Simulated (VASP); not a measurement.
# Be3N2 (P-3m1) in VASP: a series of runs

Aim: see how the results for Be3N2 move with the level of theory and the settings. Levels: PBEsol+D4, AM05. Tasks: chemical shielding, equation of state.

All numbers are computed with VASP 6.6.1; they aren't measurements. Logs are shortened: lines on timing, memory, paths and dates and some standing lists are left out, and cuts for length are marked.

**1. Starting point**

Symmetry: P-3m1, No. 164, trigonal system. The conventional cell has a = 2.818 Å, b = 2.818 Å, c = 4.667 Å, α = 90.00°, β = 90.00°, γ = 120.00°. N (site symmetry 3m) has 4 Be at 1.69 to 1.85 Å as nearest neighbours. Around Be (site symmetry 3m) lie 4 N at 1.69 to 1.85 Å. Be (site symmetry -3m) is surrounded by 6 N at 2.01 Å and 6 Be at 2.31 Å.

The cell comes from a database or a generator and needn't be the stable form of this composition.

**2. Chemical shielding, PBEsol+D4**

File INCAR:

```
SYSTEM = Be3N2
PREC = Accurate ; ENCUT = 520
EDIFF = 1E-8 ; ISMEAR = -5
SIGMA = 0.05 ; LREAL = .False.
LASPH = .True. ; NELM = 80
ALGO = Normal ; ISIF = 2
LWAVE = .False. ; LCHARG = .False.
GGA = PS ; IVDW = 13
LCHIMAG = .True. ; DQ = 0.001
ICHIBARE = 1 ; LNMR_SYM_RED = .True.
```

File KPOINTS:

```
regular mesh
0
Gamma
  11 11 6
  0 0 0
```

File POSCAR:

```
Be3N2
1.0
    2.8177777140      0.0000000000      0.0000000000
   -1.4088888570      2.4402670826      0.0000000000
    0.0000000000      0.0000000000      4.6670220000
N Be
2 3
Direct
    0.6666666667      0.3333333333      0.2529420000
    0.3333333333      0.6666666667      0.7470580000
    0.3333333333      0.6666666667      0.3503670000
    0.6666666667      0.3333333333      0.6496330000
    0.0000000000      0.0000000000      0.0000000000
```

Potentials or basis: VASP PAW PBE potentials, release 64 (N, Be).

Command:

```sh
$ cat potpaw_PBE.64/N/POTCAR potpaw_PBE.64/Be/POTCAR > POTCAR
$ mpirun -np 1 vasp_std > vasp.out
```

OUTCAR:

```text
SYSTEM = Be3N2
   PREC = Accurate
   ENCUT = 520
   EDIFF = 1E-8
   ISMEAR = -5
   LREAL = .False.
   LASPH = .True.
   NELM = 80
   ISIF = 2
   GGA = PS
   IVDW = 13

 ion  position               nearest neighbor table
   1  0.667  0.333  0.253-   3 1.69   3 1.69   3 1.69   4 1.85   5 2.01   5 2.01   5 2.01
   2  0.333  0.667  0.747-   4 1.69   4 1.69   4 1.69   3 1.85   5 2.01   5 2.01   5 2.01
   3  0.333  0.667  0.350-   1 1.69   1 1.69   1 1.69   2 1.85   4 2.14   4 2.14   4 2.14   5 2.31
                             5 2.31   5 2.31
   4  0.667  0.333  0.650-   2 1.69   2 1.69   2 1.69   1 1.85   3 2.14   3 2.14   3 2.14   5 2.31
                             5 2.31   5 2.31
   5  0.000  0.000  0.000-   1 2.01   2 2.01   1 2.01   2 2.01   1 2.01   2 2.01   3 2.31   4 2.31
                             4 2.31   3 2.31   3 2.31   4 2.31

  LATTYP: Found a hexagonal cell.
 ALAT       =     2.8177777140
 C/A-ratio  =     1.6562775611

  Lattice vectors:

 A1 = (   2.8177777140,   0.0000000000,   0.0000000000)
 A2 = (  -1.4088888570,   2.4402670826,   0.0000000000)
 A3 = (   0.0000000000,   0.0000000000,   4.6670220000)

Analysis of symmetry for initial positions (statically):
=====================================================================
 Subroutine PRICEL returns:
 Original cell was already a primitive cell.

 Routine SETGRP: Setting up the symmetry group for a
 hexagonal supercell.

 Subroutine GETGRP returns: Found 12 space group operations
 (whereof 12 operations were pure point group operations)
 out of a pool of 24 trial point group operations.

The static configuration has the point symmetry D_3d.

Analysis of symmetry for dynamics (positions and initial velocities):
=====================================================================
 Subroutine PRICEL returns:
 Original cell was already a primitive cell.

 Routine SETGRP: Setting up the symmetry group for a
 hexagonal supercell.

 Subroutine GETGRP returns: Found 12 space group operations
 (whereof 12 operations were pure point group operations)
 out of a pool of 24 trial point group operations.

The dynamic configuration has the point symmetry D_3d.

 Subroutine INISYM returns: Found 12 space group operations
 (whereof 12 operations are pure point group operations),
 and found     1 'primitive' translations

----------------------------------------------------------------------------------------

                                     Primitive cell

  volume of cell :      32.0911

  direct lattice vectors                    reciprocal lattice vectors
     2.817777714  0.000000000  0.000000000     0.354889598  0.204895605  0.000000000
    -1.408888857  2.440267083  0.000000000     0.000000000  0.409791210  0.000000000
     0.000000000  0.000000000  4.667022000     0.000000000  0.000000000  0.214269399

  length of vectors
     2.817777714  2.817777714  4.667022000     0.409791210  0.409791210  0.214269399

  position of ions in fractional coordinates (direct lattice)
     0.666666667  0.333333333  0.252942000
     0.333333333  0.666666667  0.747058000
     0.333333333  0.666666667  0.350367000
     0.666666667  0.333333333  0.649633000
     0.000000000  0.000000000  0.000000000

  ion indices of the primitive-cell ions
   primitive index   ion index
                 1           1
                 2           2
                 3           3
                 4           4
                 5           5

----------------------------------------------------------------------------------------

 KPOINTS: regular mesh

Automatic generation of k-mesh.
 Grid dimensions read from file:
[... 113 lines left out ...]
  free energy    TOTEN  =       -34.00294779 eV

  energy without entropy =      -34.00294779  energy(sigma->0) =      -34.00294779

 E-fermi :   7.0224     XC(G=0): -11.8804

 val. band max:        6.9848598715   @ k =   0.0909   0.0000   0.0000
 cond. band min:      11.1578169829   @ k =   0.0000   0.4545   0.3333
 fundamental gap:      4.1729571113
 Fermi energy:         7.0224311986

 k-point     1 :       0.0000    0.0000    0.0000
  band No.  band energies     occupation
      1     -10.1082      2.00000
      2      -7.4978      2.00000
      3      -1.3058      2.00000
      4       5.5158      2.00000
      5       5.5158      2.00000
      6       6.6355      2.00000
      7       6.6355      2.00000
      8       6.9375      2.00000
      9      13.3005      0.00000
     10      14.0759      0.00000
     11      15.2791      0.00000
     12      15.2791      0.00000
[... 331 lines left out ...]
 k-point    24 :       0.3636    0.0000    0.1667
  band No.  band energies     occupation
      1      -8.2532      2.00000
      2      -6.8357      2.00000
      3       0.1942      2.00000
      4       1.1933      2.00000
      5       2.0617      2.00000
      6       3.4388      2.00000
      7       5.3416      2.00000
      8       5.4060      2.00000
      9      12.9200      0.00000
     10      14.4261      0.00000
     11      15.7613      0.00000
     12      16.2681      0.00000

 [... further k-points ...]

  DFT-D4 for vdW energy calculation

  Edisp (eV):   -0.53269

  FORCE on cell =-STRESS in cart. coord.  units (eV):
  Direction    XX          YY          ZZ          XY          YZ          ZX
  --------------------------------------------------------------------------------------
  -------------------------------------------------------------------------------------
  Total      -1.14409    -1.14409    -1.19376     0.00000     0.00000     0.00000
  in kB     -57.11960   -57.11960   -59.59980     0.00000     0.00000     0.00000
  external pressure =      -57.95 kB  Pullay stress =        0.00 kB

 VOLUME and BASIS-vectors are now :
 -----------------------------------------------------------------------------
  energy-cutoff  :      520.00
  volume of cell :       32.09
      direct lattice vectors                 reciprocal lattice vectors
     2.817777714  0.000000000  0.000000000     0.354889598  0.204895605  0.000000000
    -1.408888857  2.440267083  0.000000000     0.000000000  0.409791210  0.000000000
     0.000000000  0.000000000  4.667022000     0.000000000  0.000000000  0.214269399

 POSITION                                       TOTAL-FORCE (eV/Angst)
 -----------------------------------------------------------------------------------
      1.40889      0.81342      1.18049         0.000000      0.000000     -0.002330
     -0.00000      1.62684      3.48654         0.000000     -0.000000      0.002330
     -0.00000      1.62684      1.63517        -0.000000      0.000000      0.004994
      1.40889      0.81342      3.03185        -0.000000     -0.000000     -0.004994
      0.00000      0.00000      0.00000        -0.000000      0.000000      0.000000
 -----------------------------------------------------------------------------------
    total drift:                                0.000000     -0.000000     -0.000000

  FREE ENERGIE OF THE ION-ELECTRON SYSTEM (eV)
  ---------------------------------------------------
  free  energy   TOTEN  =       -34.5356377521 eV

  energy  without entropy=      -34.5356377521  energy(sigma->0) =      -34.53563775

------------------------ aborting loop because EDIFF is reached ----------------------------------------

  Approximate magnetic susceptibility, pGv (10^-6 cm^3/mole)
     1        -25.050026          0.000000          0.000000
     2          0.000000        -25.091511         -0.229961
     3          0.000000         -0.076201        -27.357204
 -------------------------------------------------------------
  Approximate magnetic susceptibility, vGv (10^-6 cm^3/mole)
     1        -25.142201          0.000000          0.000000
     2          0.000000        -25.214547         -0.028663
     3          0.000000         -0.076628        -28.236562

         principal value                      axis
       (10^-6 cm^3/mole)           x,          y,          z
      --------------------------------------------------------
              -28.237479      0.0000      0.0174      0.9998
              -25.213631      0.0000     -0.9998      0.0174
              -25.142201      1.0000      0.0000      0.0000
 -------------------------------------------------------------

 -------------------------------------------------------------
  G=0 CONTRIBUTION TO CHEMICAL SHIELDING (field along BDIR)
  using pGv susceptibility, excluding core contribution
 -------------------------------------------------------------
   BDIR                X                 Y                 Z
 -------------------------------------------------------------
     1         10.859051          0.000000          0.000000
     2          0.000000         10.877034          0.099687
     3          0.000000          0.033033         11.859200
 -------------------------------------------------------------

  Core NMR properties

  typ  El   Core shielding (ppm)
 ----------------------------
    1  N      235.7769540
    2  Be     130.0149648
 ----------------------------

  Core contribution to magnetic susceptibility:     -1.37  10^-6 cm^3/mole
 --------------------------------------------------------------------------

  CSA tensor (J. Mason, Solid State Nucl. Magn. Reson. 2, 285 (1993))
  for chemical shielding  (including the isotropic core contribution)

  BDIR labels direction of applied magnetic field (i.e. B0)
  For BDIR==1, B0 along x-axis, etc.
  Induced field listed along cartesian directions for each BDIR
 ------------------------------------------------------------------------------------------
                 EXCLUDING G=0 CONTRIBUTION              INCLUDING G=0 CONTRIBUTION
 ------------------------------------------------------------------------------------------
  ion  BDIR            X           Y           Z                X           Y           Z
          (   iso_shield        span        skew ) (   iso_shield        span        skew )
 ------------------------------------------------------------------------------------------
    1     1     171.3068     -0.0000      0.0000         182.7595     -0.0000      0.0000
          2       0.0000    171.3083      0.0011           0.0000    182.7790      0.1008
          3       0.0000     -0.0008    219.4282           0.0000      0.0323    231.8811
          (     187.3477     48.1215      0.9999 ) (     199.1398     49.1217      0.9992 )
[... 16 lines left out ...]
    5     1     100.5608      0.0000      0.0000         112.0135      0.0000      0.0000
          2       0.0000    100.5606      0.0000           0.0000    112.0313      0.0997
          3       0.0000      0.0007     97.5920           0.0000      0.0337    110.0449
          (      99.5711      2.9688     -0.9999 ) (     111.3632      1.9909     -0.9799 )
 ------------------------------------------------------------------------------------------
  IF SPAN.EQ.0, THEN SKEW IS ILL-DEFINED
 ------------------------------------------------------------------------------------------
```

Run time: 17 min. Hardware: 1 thread of Intel Xeon Platinum 8488C (Sapphire Rapids), shared host; peak memory 0.52 GiB.

Results:

- Dispersion energy per atom: -0.107 eV

Chemical shielding (ppm):
| atom | isotropic | span | skew |
| --- | --- | --- | --- |
| 1 N | 199 | 49 | 1.00 |
| 2 N | 199 | 49 | 1.00 |
| 3 Be | 102 | 5 | -0.99 |
| 4 Be | 102 | 5 | -0.99 |
| 5 Be | 111 | 2 | -0.98 |

Caveat: the PAW data sets were made with another functional, which shifts forces and pressure a little.

**3. Equation of state, AM05**

File run.py:

```python
from ase.calculators.vasp import Vasp
from ase.eos import EquationOfState
from ase.io import Trajectory
from ase.spacegroup import crystal
from ase.units import GPa

atoms = crystal(
    ['N', 'Be', 'Be'],
    basis=[[0.6666666667, 0.3333333333, 0.252942], [0.3333333333, 0.6666666667, 0.350367], [0.0, 0.0, 0.0]],
    spacegroup=164,
    setting=1,
    cellpar=[2.81777771, 2.81777771, 4.667022, 90.0, 90.0, 120.0],
    primitive_cell=True,
)
calc = Vasp(
    directory='calc',
    xc='am05',
    pp='PBE',
    setups={'base': 'minimal', 'N': '_s'},
    prec='Accurate',
    encut=400,
    ediff=1e-07,
    ismear=0,
    sigma=0.01,
    lreal=False,
    lasph=True,
    nelm=60,
    algo='Normal',
    isif=2,
    lwave=False,
    lcharg=False,
    kpts=[11, 11, 6],
    gamma=True,
)
atoms.calc = calc
cell = atoms.cell.copy()
volumes, energies = [], []
traj = Trajectory('eos.traj', 'w')
for x in [0.94, 0.96, 0.98, 1.0, 1.02, 1.04, 1.06]:
    atoms.set_cell(cell * x ** (1 / 3), scale_atoms=True)
    volumes.append(atoms.get_volume())
    energies.append(atoms.get_potential_energy())
    traj.write(atoms)
    print(f'{x:5.2f} {volumes[-1]:12.5f} {energies[-1]:14.6f}')

v0, e0, B = EquationOfState(volumes, energies, eos='vinet').fit()
print(f'V0 = {v0:.4f} A^3, E0 = {e0:.6f} eV, B = {B / GPa:.2f} GPa')
```

Potentials or basis: VASP PAW PBE potentials, release 64 (N_s, Be).

Command:

```sh
$ python run.py
```

It took 2 min on 1 thread of Intel Xeon Platinum 8488C (Sapphire Rapids), shared host; peak memory 0.13 GiB.

The run converged. Its results:

```
Equilibrium volume                        : 6.35 Å³/atom
Bulk modulus at fixed shape and positions : 231 GPa
Pressure derivative of the bulk modulus   : 3.6
```

Energy against volume, from the lowest point:
```csv
volume (Å³/atom),energy (meV/atom)
6.033,11.70
6.161,3.72
6.290,0.00
6.418,0.19
6.547,3.95
6.675,10.93
6.803,20.87
```

Caveat: the cell was scaled at fixed shape and fractional positions, which overstates the stiffness of a crystal with free parameters, most of all of layers and chains; the PAW data sets were made with another functional, which shifts forces and pressure a little.

**4. The reference run**

An earlier run on the cell as given: functional PBE; potentials or basis VASP PAW PBE potentials, release 64 (N, Be); cutoff 520 eV; k mesh 11 × 11 × 6; occupations fermi-dirac, width 0.05 eV; no spin polarisation.

- Pressure: 0.5 GPa
- Largest force: 0.028 eV/Å
- Band gap on the k mesh: 4.28 eV, indirect (least direct gap 6.02 eV)
